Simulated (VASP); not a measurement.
# SnSe₂: relaxation of the cell

SnSe₂, P-3m1 (no. 164), 3 atoms in the cell. PBEsol; PAW potentials Sn_d_GW, Se_GW (PBE set).

What the run is for: choice of potentials; Accuracy asked: standard; Relaxation passes: 2.

## Input

INCAR.step1:
```
SYSTEM = SnSe2
ALGO     = Normal         ! electronic algorithm
EDIFF    = 1E-7           ! SCF threshold, eV
EDIFFG   = -0.005         ! ionic threshold
EFERMI   = MIDGAP       
ENCUT    = 500            ! plane-wave cutoff, eV
GGA      = PS             ! functional
GGA_COMPAT= .FALSE.      
IBRION   = 2              ! ionic algorithm
ISIF     = 3              ! what is computed and relaxed
ISMEAR   = 0              ! smearing method
LASPH    = .TRUE.         ! aspherical terms in the spheres
LCHARG   = .FALSE.        ! write CHGCAR
LREAL    = .FALSE.        ! projectors in reciprocal space
LWAVE    = .FALSE.        ! write WAVECAR
NELM     = 120            ! most SCF steps
NELMIN   = 4            
NSW      = 60             ! ionic steps
PREC     = Accurate       ! precision mode
SIGMA    = 0.03           ! smearing width, eV
```

INCAR.step3, as INCAR.step1 but for:
```
- EDIFFG = -0.005
- IBRION = 2
- ISIF = 3
- NELMIN = 4
- NSW = 60
+ ISIF = 2
```

KPOINTS:
```
k-points
0
Gamma
  7 7 4
```

POSCAR.step1:
```
SnSe2
1.0
    3.8110000000      0.0000000000      0.0000000000
   -1.9055000000      3.3004228138      0.0000000000
    0.0000000000      0.0000000000      6.1360000000
Sn Se
1 2
Direct
    0.0000000000      0.0000000000      0.0000000000
    0.6666666667      0.3333333333      0.7510000000
    0.3333333333      0.6666666667      0.2490000000
```

Commands (each step's output is kept before the next begins):
```
cat potpaw_PBE.64/Sn_d_GW/POTCAR potpaw_PBE.64/Se_GW/POTCAR > POTCAR
cp INCAR.step1 INCAR
cp POSCAR.step1 POSCAR
mpirun -np 1 vasp_std > vasp.out
cp CONTCAR POSCAR
mpirun -np 1 vasp_std > vasp.out
cp CONTCAR POSCAR
cp INCAR.step3 INCAR
mpirun -np 1 vasp_std > vasp.out
```

## Result

- Volume (A^3): 77.597
- Pressure left (GPa): -0.02
- Ionic steps: 20
- SCF steps in all: 173

Ionic steps (each pass sets up its plane waves anew for its first cell):

| Pass | Step | Energy (eV) | Largest force (eV/A) | Volume (A^3/atom) | Pressure (GPa) | SCF steps |
|---|---|---|---|---|---|---|
| 1 | 1 | -12.95529 | 0.6086 | 25.7260 | 2.56 | 14 |
| 1 | 2 | -12.96804 | 0.2677 | 27.2829 | -2.31 | 11 |
| 1 | 3 | -12.98719 | 0.0948 | 26.5833 | -0.36 | 10 |
| 1 | 4 | -12.99017 | 0.0484 | 26.4399 | -0.19 | 8 |
| 1 | 5 | -12.99076 | 0.0168 | 26.3445 | -0.09 | 7 |
| 1 | 6 | -12.99076 | 0.0152 | 26.3397 | -0.06 | 5 |
| 1 | 7 | -12.99088 | 0.0283 | 26.2936 | 0.01 | 7 |
| 1 | 8 | -12.99096 | 0.0444 | 26.2378 | 0.11 | 7 |
| 1 | 9 | -12.99101 | 0.0429 | 26.2327 | 0.10 | 5 |
| 1 | 10 | -12.99118 | 0.0387 | 26.2176 | 0.07 | 7 |
| 1 | 11 | -12.99146 | 0.0304 | 26.1873 | 0.01 | 7 |
| 1 | 12 | -12.99181 | 0.0140 | 26.1263 | -0.11 | 8 |
| 1 | 13 | -12.99164 | 0.0173 | 26.0027 | -0.33 | 9 |
| 1 | 14 | -12.99188 | 0.0035 | 26.0831 | -0.19 | 7 |
| 1 | 15 | -12.99198 | 0.0060 | 26.0413 | -0.15 | 7 |
| 1 | 16 | -12.99213 | 0.0137 | 25.9162 | -0.04 | 8 |
| 1 | 17 | -12.99213 | 0.0156 | 25.8816 | -0.01 | 7 |
| 1 | 18 | -12.99216 | 0.0106 | 25.8771 | -0.00 | 5 |
| 1 | 19 | -12.99220 | 0.0024 | 25.8657 | -0.02 | 6 |
| 2 | 20 | -12.99226 | 0.0024 | 25.8657 | -0.02 | 14 |

The volume after each pass is 25.8657, 25.8657 A^3/atom.

VASP 6.6.1 took 302 s on 1 core (Intel Xeon 6975P-C (Granite Rapids)), a shared host.
